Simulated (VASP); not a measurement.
# FeP (Pnma) in VASP: notebook

The runs below take FeP through single point, with r2SCAN.

Everything below comes from runs of VASP 6.6.1. Logs are shortened: lines on timing, memory, paths and dates and some standing lists are left out, and cuts for length are marked.

### Step 1. The cell of the first run

Symmetry: Pnma, No. 62, orthorhombic system. Conventional cell: a = 5.187 Å, b = 3.093 Å, c = 5.793 Å, α = 90.00°, β = 90.00°, γ = 90.00°. Within 3.1 Å of Fe (site symmetry m) lie 6 P at 2.26 to 2.35 Å and 6 Fe at 2.66 to 3.09 Å. Within 3.1 Å of P (site symmetry m) lie 6 Fe at 2.26 to 2.35 Å and 4 P at 2.63 to 3.09 Å.

### Step 2. Single point, r2SCAN, collinear spin, ferromagnetic start

Input file POSCAR:

```
FeP
1.0
    5.1870000000      0.0000000000      0.0000000000
    0.0000000000      3.0930000000      0.0000000000
    0.0000000000      0.0000000000      5.7930000000
Fe P
4 4
Direct
    0.9950000000      0.7500000000      0.2000000000
    0.0050000000      0.2500000000      0.8000000000
    0.5050000000      0.2500000000      0.7000000000
    0.4950000000      0.7500000000      0.3000000000
    0.8100000000      0.7500000000      0.5700000000
    0.1900000000      0.2500000000      0.4300000000
    0.6900000000      0.2500000000      0.0700000000
    0.3100000000      0.7500000000      0.9300000000
```

Input file INCAR.step1:

```
SYSTEM = FeP
PREC = Accurate ; ENCUT = 520
ISMEAR = -1 ; SIGMA = 0.03
LREAL = .False. ; LASPH = .True.
NELM = 150 ; ISPIN = 2
MAGMOM = 4 4 4 4 0 0 0 0 ; LMAXMIX = 4
NBANDS = 40 ; GGA = PE
ALGO = Normal ; EDIFF = 1E-4
LWAVE = .True. ; LCHARG = .False.
```

Input file INCAR.step2:

```
SYSTEM = FeP
PREC = Accurate ; ENCUT = 520
EDIFF = 1E-6 ; ISMEAR = -1
SIGMA = 0.03 ; LREAL = .False.
LASPH = .True. ; NELM = 150
ALGO = Normal ; ISIF = 2
LWAVE = .False. ; LCHARG = .False.
ISPIN = 2 ; MAGMOM = 4 4 4 4 0 0 0 0
LORBIT = 11 ; LMAXMIX = 4
METAGGA = R2SCAN ; LMIXTAU = .True.
NBANDS = 40 ; ISTART = 1
```

Input file KPOINTS:

```
Automatic mesh
0
Gamma
  4 6 3
  0 0 0
```

Potentials or basis: VASP PAW PBE potentials, release 64 (Fe, P).

On the command line:

```console
$ cat potpaw_PBE.64/Fe/POTCAR potpaw_PBE.64/P/POTCAR > POTCAR
$ cp INCAR.step1 INCAR
$ mpirun -np 1 vasp_std > vasp.out
$ cp INCAR.step2 INCAR
$ mpirun -np 1 vasp_std > vasp.out
```

OUTCAR:

```text
SYSTEM = FeP
   PREC = Accurate
   ENCUT = 520
   EDIFF = 1E-6
   ISMEAR = -1
   LREAL = .False.
   LASPH = .True.
   NELM = 150
   ISIF = 2
   ISPIN = 2
   LORBIT = 11
   METAGGA = R2SCAN
   ISTART = 1

 ion  position               nearest neighbor table
   1  0.995  0.750  0.200-   8 2.26   6 2.28   6 2.28   7 2.34   7 2.34   5 2.35   4 2.66   4 2.66
                             2 2.79   2 2.79
   2  0.005  0.250  0.800-   7 2.26   5 2.28   5 2.28   8 2.34   8 2.34   6 2.35   3 2.66   3 2.66
                             1 2.79   1 2.79
   3  0.505  0.250  0.700-   6 2.26   8 2.28   8 2.28   5 2.34   5 2.34   7 2.35   2 2.66   2 2.66
                             4 2.79   4 2.79
   4  0.495  0.750  0.300-   5 2.26   7 2.28   7 2.28   6 2.34   6 2.34   8 2.35   1 2.66   1 2.66
                             3 2.79   3 2.79
   5  0.810  0.750  0.570-   4 2.26   2 2.28   2 2.28   3 2.34   3 2.34   1 2.35   6 2.63   6 2.63

   6  0.190  0.250  0.430-   3 2.26   1 2.28   1 2.28   4 2.34   4 2.34   2 2.35   5 2.63   5 2.63

   7  0.690  0.250  0.070-   2 2.26   4 2.28   4 2.28   1 2.34   1 2.34   3 2.35   8 2.63   8 2.63

   8  0.310  0.750  0.930-   1 2.26   3 2.28   3 2.28   2 2.34   2 2.34   4 2.35   7 2.63   7 2.63

  LATTYP: Found a simple orthorhombic cell.
 ALAT       =     3.0930000000
 B/A-ratio  =     1.6770126091
 C/A-ratio  =     1.8729388943

  Lattice vectors:

 A1 = (   0.0000000000,  -3.0930000000,   0.0000000000)
 A2 = (   5.1870000000,   0.0000000000,   0.0000000000)
 A3 = (   0.0000000000,   0.0000000000,   5.7930000000)

Analysis of symmetry for initial positions (statically):
=====================================================================
 Subroutine PRICEL returns:
 Original cell was already a primitive cell.

 Routine SETGRP: Setting up the symmetry group for a
 simple orthorhombic supercell.

 Subroutine GETGRP returns: Found  8 space group operations
 (whereof  2 operations were pure point group operations)
 out of a pool of  8 trial point group operations.

The static configuration has the point symmetry S_2 .
 The point group associated with its full space group is D_2h.

Analysis of symmetry for dynamics (positions and initial velocities):
=====================================================================
 Subroutine PRICEL returns:
 Original cell was already a primitive cell.

 Routine SETGRP: Setting up the symmetry group for a
 simple orthorhombic supercell.

 Subroutine GETGRP returns: Found  8 space group operations
 (whereof  2 operations were pure point group operations)
 out of a pool of  8 trial point group operations.

The dynamic configuration has the point symmetry S_2 .
 The point group associated with its full space group is D_2h.

Analysis of structural, dynamic, and magnetic symmetry:
=====================================================================
 Subroutine PRICEL returns:
 Original cell was already a primitive cell.

 Routine SETGRP: Setting up the symmetry group for a
 simple orthorhombic supercell.

 Subroutine GETGRP returns: Found  8 space group operations
 (whereof  2 operations were pure point group operations)
 out of a pool of  8 trial point group operations.

The overall configuration has the point symmetry S_2 .
 The point group associated with its full space group is D_2h.

 Subroutine INISYM returns: Found  8 space group operations
 (whereof  2 operations are pure point group operations),
 and found     1 'primitive' translations

----------------------------------------------------------------------------------------

                                     Primitive cell

  volume of cell :      92.9394

  direct lattice vectors                    reciprocal lattice vectors
     5.187000000  0.000000000  0.000000000     0.192789666  0.000000000  0.000000000
     0.000000000  3.093000000  0.000000000     0.000000000  0.323310702  0.000000000
     0.000000000  0.000000000  5.793000000     0.000000000  0.000000000  0.172622130

  length of vectors
     5.187000000  3.093000000  5.793000000     0.192789666  0.323310702  0.172622130

  position of ions in fractional coordinates (direct lattice)
     0.995000000  0.750000000  0.200000000
     0.005000000  0.250000000  0.800000000
     0.505000000  0.250000000  0.700000000
     0.495000000  0.750000000  0.300000000
     0.810000000  0.750000000  0.570000000
     0.190000000  0.250000000  0.430000000
     0.690000000  0.250000000  0.070000000
     0.310000000  0.750000000  0.930000000

  ion indices of the primitive-cell ions
   primitive index   ion index
                 1           1
                 2           2
                 3           3
                 4           4
                 5           5
                 6           6
                 7           7
                 8           8

----------------------------------------------------------------------------------------

 KPOINTS: Automatic mesh

Automatic generation of k-mesh.
 Grid dimensions read from file:
 generate k-points for:    4    6    3

 Generating k-lattice:

  Cartesian coordinates                     Fractional coordinates (reciprocal lattice)
     0.048197417  0.000000000  0.000000000     0.250000000  0.000000000  0.000000000
     0.000000000  0.053885117  0.000000000     0.000000000  0.166666667  0.000000000
     0.000000000  0.000000000  0.057540710     0.000000000  0.000000000  0.333333333

  Length of vectors
     0.048197417  0.053885117  0.057540710

  Shift w.r.t. Gamma in fractional coordinates (k-lattice)
     0.000000000  0.000000000  0.000000000

 Subroutine IBZKPT returns following result:
 ===========================================

 Found     24 irreducible k-points:

 Following reciprocal coordinates:
            Coordinates               Weight
  0.000000  0.000000  0.000000      1.000000
  0.250000  0.000000  0.000000      2.000000
  0.500000  0.000000  0.000000      1.000000
  0.000000  0.166667  0.000000      2.000000
  0.250000  0.166667  0.000000      4.000000
  0.500000  0.166667  0.000000      2.000000
[... 16 lines left out ...]
  0.250000  0.500000  0.333333      4.000000
  0.500000  0.500000  0.333333      2.000000
   k-points           NKPTS =     24   k-points in BZ     NKDIM =     24   number of bands    NBANDS=     40
   number of dos      NEDOS =    301   number of ions     NIONS =      8
   total plane-waves  NPLWV =  46080
   dimension x,y,z NGX =    40 NGY =   24 NGZ =   48
   dimension x,y,z NGXF=    80 NGYF=   48 NGZF=   96
   ions per type =               4   4
   NGX,Y,Z   is equivalent  to a cutoff of  12.82, 12.90, 13.77 a.u.
   NGXF,Y,Z  is equivalent  to a cutoff of  25.64, 25.80, 27.55 a.u.
 SYSTEM =  FeP
   PREC   = accura    normal or accurate (medium, high low for compatibility)
   ISTART =      1    job   : 0-new  1-cont  2-samecut
   ICHARG =      0    charge: 1-file 2-atom 10-const
   ISPIN  =      2    spin polarized calculation?
   LNONCOLLINEAR =      F non collinear calculations
   LSORBIT =      F    spin-orbit coupling
   LASPH  =      T    aspherical Exc in radial PAW
   ENCUT  =  520.0 eV  38.22 Ry    6.18 a.u.   9.64  5.75 10.77*2*pi/ulx,y,z
   NELM   =    150;   NELMIN=  2; NELMDL=  0     # of ELM steps
   EDIFF  = 0.1E-05   stopping-criterion for ELM
   LREAL  =      F    real-space projection
   EDIFFG = 0.1E-04   stopping-criterion for IOM
   NSW    =      0    number of steps for IOM
   IBRION =     -1    ionic relax: 0-MD 1-quasi-New 2-CG
   NFREE  =      0    steps in history (QN), initial steepest desc. (CG)
   ISIF   =      2    stress and relaxation
   ISYM   =      2    0-nonsym 1-usesym 2-fastsym
   POTIM  = 0.5000    time-step for ionic-motion
   TEBEG  =    0.0;   TEEND  =   0.0 temperature during run
   PSTRESS=    0.0 pullay stress
   NELECT =      52.0000    total number of electrons
   NUPDOWN=      -1.0000    fix difference up-down
   EMIN   =  10.00;   EMAX   =-10.00  energy-range for DOS
   EFERMI =   0.00;   METHOD = LEGACY
   ISMEAR =    -1;   SIGMA  =   0.03  broadening in eV -4-tet -1-fermi 0-gaus
   EFERMI_NEDOS =   21; number of points for ismear=-14 and -15
   IALGO  =     38    algorithm
   IMIX   =      4    mixing-type and parameters
     AMIX     =   0.40;   BMIX     =  1.00
     AMIX_MAG =   1.60;   BMIX_MAG =  1.00
  volume/ion in A,a.u.               =      11.62        78.40
  Fermi-wavevector in a.u.,A,eV,Ry     =   1.348992  2.549225 24.759603  1.819779
  Thomas-Fermi vector in A             =   2.476615
   LORBIT       =     11    0 simple, 1 ext, 2 COOP (PROOUT), +10 PAW based schemes
   METAGGA = R2SCAN    functional components
   LHFCALC =     F    Hartree Fock is set to
   AEXX    =    0.0000 exact exchange contribution
   IVDW    =     0    specifies the selected vdW correction
   LEPSILON=     F    determine dielectric tensor
   LRPA    =     F    only Hartree local field effects (RPA)
 spin polarized calculation
  energy-cutoff  :      520.00
  volume of cell :       92.94
 maximum number of plane-waves:      2520
 NGX is ok and might be reduce to    40
   NGX = 19   NGY = 11   NGZ = 21

 number of electron      51.9999992 magnetization       2.1797578

 Free energy of the ion-electron system (eV)
  ---------------------------------------------------
  ext. energy  EPLUGINS =         0.00000000
  ---------------------------------------------------
  free energy    TOTEN  =       -96.55306324 eV

  energy without entropy =      -96.54679129  energy(sigma->0) =      -96.54992726

 E-fermi :   9.1598     XC(G=0): -13.5101

 val. band max:        9.1165219485   @ k =   0.2500   0.1667   0.0000
 cond. band min:       9.1665310597   @ k =   0.2500   0.3333   0.0000
 fundamental gap:      0.0500091112
 Fermi energy:         9.1597790129

 spin component 1

 k-point     1 :       0.0000    0.0000    0.0000
  band No.  band energies     occupation
      1      -6.5649      1.00000
      2      -4.1190      1.00000
      3      -2.1296      1.00000
      4      -2.0104      1.00000
      5       1.3337      1.00000
      6       1.3553      1.00000
[... 30 lines left out ...]
     37      15.2364      0.00000
     38      15.9347      0.00000
[... 941 lines left out ...]
     37      15.1519      0.00000
     38      15.1519      0.00000
 Fermi energy:         9.1597790129

 spin component 2

 k-point     1 :       0.0000    0.0000    0.0000
  band No.  band energies     occupation
      1      -6.6493      1.00000
      2      -4.1986      1.00000
      3      -2.1625      1.00000
      4      -2.0888      1.00000
      5       1.3381      1.00000
      6       1.3638      1.00000
[... 30 lines left out ...]
     37      15.2084      0.00000
     38      16.3088      0.00000
[... 941 lines left out ...]
     37      15.2623      0.00000
     38      15.2623      0.00000
 [bands above 38 left out]

------------------------ aborting loop because EDIFF is reached ----------------------------------------

  FORCE on cell =-STRESS in cart. coord.  units (eV):
  Direction    XX          YY          ZZ          XY          YZ          ZX
  --------------------------------------------------------------------------------------
  -------------------------------------------------------------------------------------
  Total       -5.0695533     -4.0415747     -6.2997500      0.0000000      0.0000000      0.0000000
  in kB      -87.3937911    -69.6725166   -108.6010943      0.0000000      0.0000000      0.0000000
  external PRESSURE =     -88.5558007 kB  Pullay stress =       0.0000000 kB

 VOLUME and BASIS-vectors are now :
 -----------------------------------------------------------------------------
  energy-cutoff  :      520.00
  volume of cell :       92.94
      direct lattice vectors                 reciprocal lattice vectors
     5.187000000  0.000000000  0.000000000     0.192789666  0.000000000  0.000000000
     0.000000000  3.093000000  0.000000000     0.000000000  0.323310702  0.000000000
     0.000000000  0.000000000  5.793000000     0.000000000  0.000000000  0.172622130

 POSITION                                       TOTAL-FORCE (eV/Angst)
 -----------------------------------------------------------------------------------
      5.16106      2.31975      1.15860         0.290075     -0.000000      0.185756
      0.02594      0.77325      4.63440        -0.290075      0.000000     -0.185756
      2.61944      0.77325      4.05510        -0.290075     -0.000000      0.185756
      2.56756      2.31975      1.73790         0.290075     -0.000000     -0.185756
      4.20147      2.31975      3.30201        -0.120741     -0.000000     -0.134317
      0.98553      0.77325      2.49099         0.120741      0.000000      0.134317
      3.57903      0.77325      0.40551         0.120741      0.000000     -0.134317
      1.60797      2.31975      5.38749        -0.120741     -0.000000      0.134317
 -----------------------------------------------------------------------------------
    total drift:                               -0.000000     -0.000000     -0.000000

  FREE ENERGIE OF THE ION-ELECTRON SYSTEM (eV)
  ---------------------------------------------------
  free  energy   TOTEN  =       -96.5530632354 eV

  energy  without entropy=      -96.5467912851  energy(sigma->0) =      -96.54992726

 total charge

# of ion       s       p       d       tot
------------------------------------------
    1        0.433   0.652   6.542   7.626
    2        0.433   0.652   6.542   7.626
    3        0.433   0.652   6.542   7.626
    4        0.433   0.652   6.542   7.626
    5        1.009   1.440   0.000   2.450
    6        1.009   1.440   0.000   2.450
    7        1.009   1.440   0.000   2.450
    8        1.009   1.440   0.000   2.450
--------------------------------------------------
tot          5.769   8.368  26.166  40.303

 magnetization (x)

# of ion       s       p       d       tot
------------------------------------------
    1        0.007  -0.000   0.611   0.618
    2        0.007  -0.000   0.611   0.618
    3        0.007  -0.000   0.611   0.618
    4        0.007  -0.000   0.611   0.618
    5       -0.003  -0.027   0.000  -0.030
    6       -0.003  -0.027   0.000  -0.030
    7       -0.003  -0.027   0.000  -0.030
    8       -0.003  -0.027   0.000  -0.030
--------------------------------------------------
tot          0.013  -0.108   2.445   2.351
```

It took 9.9 min on 1 thread of Intel Xeon Platinum 8488C (Sapphire Rapids), shared host; peak memory 0.32 GiB.

Results:

* Free energy: -96.5531 eV
* Pressure: -8.9 GPa
* Largest force: 0.344 eV/Å
* Net moment: 2.18 μB per cell
* Site moments: Fe +0.62; P -0.03 μB
* Valence electrons inside the program's atomic spheres: Fe 7.63; P 2.45

Forces in eV/Å, atoms in the order of the input:
```
Fe   0.290  0.000  0.186
Fe  -0.290  0.000 -0.186
Fe  -0.290  0.000  0.186
Fe   0.290  0.000 -0.186
P   -0.121  0.000 -0.134
P    0.121  0.000  0.134
P    0.121  0.000 -0.134
P   -0.121  0.000  0.134
```

Levels at points of the mesh, in eV from the Fermi level:
Spin up:
```csv
k point,band 25,band 26,band 27,band 28,band 29,band 30
"(0.00, 0.00, 0.00)",-0.95,-0.66,-0.65,0.10,1.28,1.41
"(0.50, 0.00, 0.00)",-0.80,-0.80,0.67,0.67,1.61,1.61
"(0.00, 0.50, 0.00)",-1.21,-1.21,-0.99,-0.99,0.64,0.64
"(0.50, 0.50, 0.00)",-0.80,-0.80,-0.80,-0.80,1.09,1.09
```
Spin down:
| k point | band 22 | band 23 | band 24 | band 25 | band 26 | band 27 |
| --- | --- | --- | --- | --- | --- | --- |
| (0.00, 0.00, 0.00) | -0.90 | -0.89 | -0.69 | -0.58 | -0.32 | 0.06 |
| (0.50, 0.00, 0.00) | -1.25 | -0.44 | -0.44 | -0.21 | -0.21 | 1.19 |
| (0.00, 0.50, 0.00) | -0.94 | -0.61 | -0.61 | 0.72 | 0.72 | 0.93 |
| (0.50, 0.50, 0.00) | -0.32 | -0.32 | -0.32 | 0.82 | 0.82 | 0.82 |

Caveat: the k points lie up to 0.36 Å⁻¹ apart; the PAW data sets were made with another functional, which shifts forces and pressure a little; only a ferromagnetic start was run, and an antiferromagnetic order may lie lower in energy.

### Step 3. Single point, r2SCAN, collinear spin, ferromagnetic start

POSCAR is that of step 2.

Input file INCAR.step1:

```
SYSTEM = FeP
ALGO = Normal
EDIFF = 1E-4
ENCUT = 520
GGA = PE
ISMEAR = -1
ISPIN = 2
LASPH = .TRUE.
LCHARG = .FALSE.
LMAXMIX = 4
LREAL = .FALSE.
LWAVE = .TRUE.
MAGMOM = 0.67 0.67 0.67 0.67 -0.04 -0.04 -0.04 -0.04
NBANDS = 40
NELM = 150
PREC = Accurate
SIGMA = 0.03
```

Input file INCAR.step2:

```
SYSTEM = FeP
ALGO = Normal
EDIFF = 1E-6
ENCUT = 520
ISIF = 2
ISMEAR = -1
ISPIN = 2
ISTART = 1
LASPH = .TRUE.
LCHARG = .FALSE.
LMAXMIX = 4
LMIXTAU = .TRUE.
LORBIT = 11
LREAL = .FALSE.
LWAVE = .FALSE.
MAGMOM = 0.67 0.67 0.67 0.67 -0.04 -0.04 -0.04 -0.04
METAGGA = R2SCAN
NBANDS = 40
NELM = 150
PREC = Accurate
SIGMA = 0.03
```

Input file KPOINTS:

```
k-points
0
G
  4 6 3
  0 0 0
```

Potentials or basis: VASP PAW PBE potentials, release 64 (Fe, P).

On the command line:

```console
$ cat potpaw_PBE.64/Fe/POTCAR potpaw_PBE.64/P/POTCAR > POTCAR
$ cp INCAR.step1 INCAR
$ mpirun -np 1 vasp_std > vasp.out
$ cp INCAR.step2 INCAR
$ mpirun -np 1 vasp_std > vasp.out
```

It took 4.1 min on 1 thread of Intel Xeon 6975P-C (Granite Rapids), shared host; peak memory 0.33 GiB.

The run converged. Its results:

| Item | Value |
| --- | --- |
| Free energy | -96.5531 eV |
| Pressure | -8.9 GPa |
| Largest force | 0.344 eV/Å |
| Net moment | 2.18 μB per cell |
| Site moments | Fe +0.62; P -0.03 μB |
| Valence electrons inside the program's atomic spheres | Fe 7.63; P 2.45 |

Forces in eV/Å, atoms in the order of the input:
```
Fe   0.290  0.000  0.186
Fe  -0.290  0.000 -0.186
Fe  -0.290  0.000  0.186
Fe   0.290  0.000 -0.186
P   -0.121  0.000 -0.134
P    0.121  0.000  0.134
P    0.121  0.000 -0.134
P   -0.121  0.000  0.134
```

Stress tensor (GPa, compression positive):
```
 -8.74   0.00   0.00
  0.00  -6.97   0.00
  0.00   0.00 -10.86
```

Levels at points of the mesh, in eV from the Fermi level:
Spin up:
```csv
k point,band 25,band 26,band 27,band 28,band 29,band 30
"(0.00, 0.00, 0.00)",-0.95,-0.66,-0.65,0.10,1.28,1.41
"(0.50, 0.00, 0.00)",-0.80,-0.80,0.67,0.67,1.61,1.61
"(0.00, 0.50, 0.00)",-1.21,-1.21,-0.99,-0.99,0.64,0.64
"(0.50, 0.50, 0.00)",-0.80,-0.80,-0.80,-0.80,1.09,1.09
```
Spin down:
```
           k point  band 20  band 21  band 22  band 23  band 24  band 25  band 26  band 27  band 28  band 29
(0.00, 0.00, 0.00)    -1.00    -0.96    -0.90    -0.89    -0.69    -0.59    -0.32     0.06     1.00     2.03
(0.50, 0.00, 0.00)    -1.31    -1.25    -1.25    -0.44    -0.44    -0.21    -0.21     1.19     1.19     1.76
(0.00, 0.50, 0.00)    -1.88    -0.94    -0.94    -0.61    -0.61     0.72     0.72     0.93     0.93     1.27
(0.50, 0.50, 0.00)    -1.98    -0.32    -0.32    -0.32    -0.32     0.82     0.82     0.82     0.82     1.52
```

Caveat: the k points lie up to 0.36 Å⁻¹ apart; the PAW data sets were made with another functional, which shifts forces and pressure a little; only a ferromagnetic start was run, and an antiferromagnetic order may lie lower in energy.
